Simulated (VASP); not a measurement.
# ZnCu2SnS4: U from linear response

Aim: the Hubbard U of ZnCu2SnS4 from the response of a shell to a shift of its potential. The start is a cell from a database of measured crystal structures.

Main program and level: VASP 6.6.1; PBE, spin-polarised from an antiferromagnetic start; plane waves and PAW (Cu, Cu, Sn_d, Zn, S), in the first sound run; inputs show where later runs differ.

Report form: the programs' logs are mostly left out.

**1. Starting point**

Symmetry: I-4, No. 82, tetragonal system. The conventional cell has a = 5.434 Å, b = 5.434 Å, c = 10.850 Å, α = 90.00°, β = 90.00°, γ = 90.00°. Cu has 4 S at 2.33 Å nearest. Nearest to Sn lie 4 S at 2.41 Å. Nearest to Zn lie 4 S at 2.33 Å. Nearest to S lie 1 Zn at 2.33 Å and 2 Cu at 2.33 Å and 1 Sn at 2.41 Å. Farther neighbours and most contacts between anions are not listed.

**2. Ground state**

The shifted atom is typed as a species of its own, and density and orbitals are saved as the common start.

INCAR

```
SYSTEM = ZnCu2SnS4
PREC = Normal
ENCUT = 360
EDIFF = 1E-06
NELM = 150
ISMEAR = 0
SIGMA = 0.05
LREAL = .FALSE.
ALGO = Normal
GGA = PE
NBANDS = 45
ISPIN = 2
MAGMOM = 0.6 -0.6 0 0 0 0 0 0
LASPH = .TRUE.
LMAXMIX = 4
LORBIT = 11
LWAVE = .TRUE.
LCHARG = .TRUE.
KPAR = 2
AMIX = 0.2
BMIX = 1E-04
AMIX_MAG = 0.8
BMIX_MAG = 1E-04
```

POSCAR

```
ZnCu2SnS4
1.0
   -2.7171000000      2.7171000000      5.4248000000
    2.7171000000     -2.7171000000      5.4248000000
    2.7171000000      2.7171000000     -5.4248000000
Cu Cu Sn Zn S
1 1 1 1 4
Direct
    0.7500000000      0.2500000000      0.5000000000
    0.0000000000      0.0000000000      0.0000000000
    0.5000000000      0.5000000000      0.0000000000
    0.2500000000      0.7500000000      0.5000000000
    0.6279900000      0.6283900000      0.5128000000
    0.8848100000      0.3720100000      0.0004000000
    0.1155900000      0.1151900000      0.4872000000
    0.3716100000      0.8844100000      0.9996000000
```

KPOINTS

```
Automatic mesh
0
Gamma
4 4 4
0 0 0
```

Potentials, in the order of the species: Cu, Cu, Sn_d, Zn and S (PBE family, release 64).

Run with:

```sh
$ mpirun -np 2 vasp_std
```

It took 30 s on 2 MPI ranks of Intel Xeon 6975P-C (Granite Rapids), shared host; peak memory 0.53 GiB.

The gap is read on the k-mesh alone, so it is an upper bound where the band edges lie off the mesh.

Numbers from this step:

```
electronic cycles              : 17
electrons                      : 72
free energy (TOTEN)            : -32.52 eV
Fermi energy                   : 5.030 eV
metallic                       : no
gap on the k-mesh              : 0.3145 eV
least direct gap on the k-mesh : 0.3145 eV
```

The spin moment in the PAW sphere vanishes on all atoms.

Force by atom:

```csv
atom,x (eV/Å),y (eV/Å),z (eV/Å),size
Cu1,0.000,0.000,0.000,0.000
Cu2,0.000,0.000,0.000,0.000
Sn3,0.000,0.000,0.000,0.000
Zn4,0.000,0.000,0.000,0.000
S5,0.138,0.526,-0.183,0.574
S6,-0.526,0.138,0.183,0.574
S7,-0.138,-0.526,-0.183,0.574
S8,0.526,-0.138,0.183,0.574
```

**3. Shifted potential, frozen density, alpha -0.2**

This step: PBE, with a shift of one shell's potential, spin-polarised from an antiferromagnetic start; plane waves and PAW (Cu, Cu, Sn_d, Zn, S) (VASP 6.6.1).

With the density held, the shell's charge shows the bare response.

INCAR, as its differences from that of step 2:

```diff
@@ -16,4 +16,4 @@
 LORBIT = 11
-LWAVE = .TRUE.
-LCHARG = .TRUE.
+LWAVE = .FALSE.
+LCHARG = .FALSE.
 KPAR = 2
@@ -23 +23,7 @@
 BMIX_MAG = 1E-04
+LDAU = .TRUE.
+LDAUTYPE = 3
+LDAUL = 2 -1 -1 -1 -1
+LDAUU = -0.2 0 0 0 0
+LDAUJ = -0.2 0 0 0 0
+ICHARG = 11
```

POSCAR is that of step 2.

KPOINTS is that of step 2.

The run starts from files that an earlier step left in the folder.

Run with:

```sh
$ mpirun -np 2 vasp_std
```

Run time: 8.2 s. Hardware: 2 MPI ranks; peak memory 0.49 GiB; 15 s of CPU time.

Numbers from this step:

* electronic cycles: 4
* free energy (TOTEN): -30.66 eV
* Fermi energy: 5.057 eV
* gap on the k-mesh: 0.2627 eV
* least direct gap on the k-mesh: 0.2627 eV

Energy at zero smearing: -30.66164 eV.

**4. Shifted potential, relaxed density, alpha -0.2**

With self-consistency the other electrons screen the shift.

INCAR, as its differences from that of step 3:

```diff
@@ -28,2 +28 @@
 LDAUJ = -0.2 0 0 0 0
-ICHARG = 11
```

POSCAR is that of step 3.

KPOINTS is that of step 3.

Run with:

```sh
$ mpirun -np 2 vasp_std
```

Elapsed: 16 s, on 2 MPI ranks; peak memory 0.53 GiB; 30 s of CPU time.

This step gave:

- electronic cycles: 7
- Fermi energy: 5.041 eV
- gap on the k-mesh: 0.2929 eV
- least direct gap on the k-mesh: 0.2929 eV

Force by atom:

```csv
atom,x (eV/Å),y (eV/Å),z (eV/Å),size
Cu1,0.000,0.000,0.000,0.000
Cu2,0.000,0.000,0.000,0.000
Sn3,0.000,0.000,0.000,0.000
Zn4,0.000,0.000,0.000,0.000
S5,0.138,0.535,-0.190,0.584
S6,-0.535,0.138,0.190,0.584
S7,-0.138,-0.535,-0.190,0.584
S8,0.535,-0.138,0.190,0.584
```

Energy at zero smearing: -30.65961 eV.

The run ends at a pressure of 2.00 GPa, with forces up to 0.58 eV/Å.

**5. Shifted potential, frozen density, alpha -0.1**

INCAR, as its differences from that of step 4:

```diff
@@ -26,3 +26,4 @@
 LDAUL = 2 -1 -1 -1 -1
-LDAUU = -0.2 0 0 0 0
-LDAUJ = -0.2 0 0 0 0
+LDAUU = -0.1 0 0 0 0
+LDAUJ = -0.1 0 0 0 0
+ICHARG = 11
```

POSCAR is that of step 4.

KPOINTS is that of step 4.

The WAVECAR or CHGCAR of an earlier step is read.

Run with:

```sh
$ mpirun -np 2 vasp_std
```

Run time: 12 s. Hardware: 2 MPI ranks; peak memory 0.5 GiB; 22 s of CPU time.

This step gave:

- electronic cycles: 4
- free energy (TOTEN): -31.59 eV
- Fermi energy: 5.043 eV
- gap on the k-mesh: 0.2892 eV
- least direct gap on the k-mesh: 0.2892 eV

Energy at zero smearing: -31.58770 eV.

**6. Shifted potential, relaxed density, alpha -0.1**

INCAR, as its differences from that of step 5:

```diff
@@ -28,2 +28 @@
 LDAUJ = -0.1 0 0 0 0
-ICHARG = 11
```

POSCAR is that of step 5.

KPOINTS is that of step 5.

Run with:

```sh
$ mpirun -np 2 vasp_std
```

Wall time 19 s (2 MPI ranks); peak memory 0.52 GiB; 37 s of CPU time.

Numbers from this step:

| Property | Result |
| --- | --- |
| electronic cycles | 6 |
| Fermi energy | 5.035 eV |
| gap on the k-mesh | 0.3037 eV |
| least direct gap on the k-mesh | 0.3037 eV |

Force by atom:

```csv
atom,x (eV/Å),y (eV/Å),z (eV/Å),size
Cu1,0.000,0.000,0.000,0.000
Cu2,0.000,0.000,0.000,0.000
Sn3,0.000,0.000,0.000,0.000
Zn4,0.000,0.000,0.000,0.000
S5,0.139,0.530,-0.186,0.578
S6,-0.530,0.139,0.186,0.578
S7,-0.139,-0.530,-0.186,0.578
S8,0.530,-0.139,0.186,0.578
```

Energy at zero smearing: -31.58721 eV.

The run ends at a pressure of 2.00 GPa, with forces up to 0.58 eV/Å.

**7. Shifted potential, frozen density, alpha 0.1**

INCAR, as its differences from that of step 6:

```diff
@@ -26,3 +26,4 @@
 LDAUL = 2 -1 -1 -1 -1
-LDAUU = -0.1 0 0 0 0
-LDAUJ = -0.1 0 0 0 0
+LDAUU = 0.1 0 0 0 0
+LDAUJ = 0.1 0 0 0 0
+ICHARG = 11
```

POSCAR is that of step 6.

KPOINTS is that of step 6.

The run starts from files that an earlier step left in the folder.

Run with:

```sh
$ mpirun -np 2 vasp_std
```

Elapsed: 13 s, on 2 MPI ranks; peak memory 0.5 GiB; 24 s of CPU time.

Energy at zero smearing: -33.44528 eV.

**8. Shifted potential, relaxed density, alpha 0.1**

INCAR, as its differences from that of step 7:

```diff
@@ -28,2 +28 @@
 LDAUJ = 0.1 0 0 0 0
-ICHARG = 11
```

POSCAR is that of step 7.

KPOINTS is that of step 7.

Run with:

```sh
$ mpirun -np 2 vasp_std
```

Elapsed: 19 s, on 2 MPI ranks; peak memory 0.53 GiB.

Energy at zero smearing: -33.44480 eV.

The run ends at a pressure of 1.93 GPa, with forces up to 0.57 eV/Å.

**9. Shifted potential, frozen density, alpha 0.2**

INCAR, as its differences from that of step 8:

```diff
@@ -26,3 +26,4 @@
 LDAUL = 2 -1 -1 -1 -1
-LDAUU = 0.1 0 0 0 0
-LDAUJ = 0.1 0 0 0 0
+LDAUU = 0.2 0 0 0 0
+LDAUJ = 0.2 0 0 0 0
+ICHARG = 11
```

POSCAR is that of step 8.

KPOINTS is that of step 8.

The run starts from files that an earlier step left in the folder.

Run with:

```sh
$ mpirun -np 2 vasp_std
```

Run time: 12 s. Hardware: 2 MPI ranks; peak memory 0.49 GiB.

Energy at zero smearing: -34.37663 eV.

**10. Shifted potential, relaxed density, alpha 0.2**

INCAR, as its differences from that of step 9:

```diff
@@ -28,2 +28 @@
 LDAUJ = 0.2 0 0 0 0
-ICHARG = 11
```

POSCAR is that of step 9.

KPOINTS is that of step 9.

Run with:

```sh
$ mpirun -np 2 vasp_std
```

It took 21 s on 2 MPI ranks; peak memory 0.53 GiB.

Energy at zero smearing: -34.37479 eV.

The run ends at a pressure of 1.91 GPa, with forces up to 0.57 eV/Å.

**11. Summary**

This step: linear-response U, PBE; plane waves and PAW (VASP 6.6.1).

Derived from the runs above.

Numbers from this step:

```yaml
bare_response: 0.1750 e/eV
screened_response: 0.07800 e/eV
u_from_linear_response: 7.106 eV
```

Table of electrons in the shell of the shifted atom by potential shift:

```csv
potential shift (eV),frozen density (e),relaxed density (e)
-0.200,9.23,9.25
-0.100,9.25,9.26
0.000,9.27,9.27
0.100,9.29,9.28
0.200,9.30,9.28
```

**12. Outcome**

```yaml
u_from_linear_response: 7.11 eV
bare_response: 0.175 e/eV
screened_response: 0.0780 e/eV
```

Linear response gives U = 7.1 eV for the d shell of Cu. U = 1/χ − 1/χ₀, with χ the screened and χ₀ the bare slope of the shell's charge; in this program a positive shift raises the charge. The charges are printed to three decimals, which adds noise to both slopes. The value belongs to this projector sphere, magnetic state and cell; a small cell changes it, since the images are shifted too. The bare response exceeds the screened one, as it must for a positive U.

[Lines on the potential files, build, host, timing and source positions are cut from VASP's logs without a mark.]

[Logs are printed without paths, hosts, clocks, repeated set-up lines and the standing remarks that a program may print on its own settings, such as how far it seeks lower states.]

[Hosts, paths, dates, database ids (printed as entryN), source tags and the programs' standing remarks are cut or masked in the printed files.]

[Runs that stopped without an error message from VASP are left out.]

[In band tables of VASP the shares of atoms and orbitals are scaled to a sum of 1 inside the atoms' spheres.]
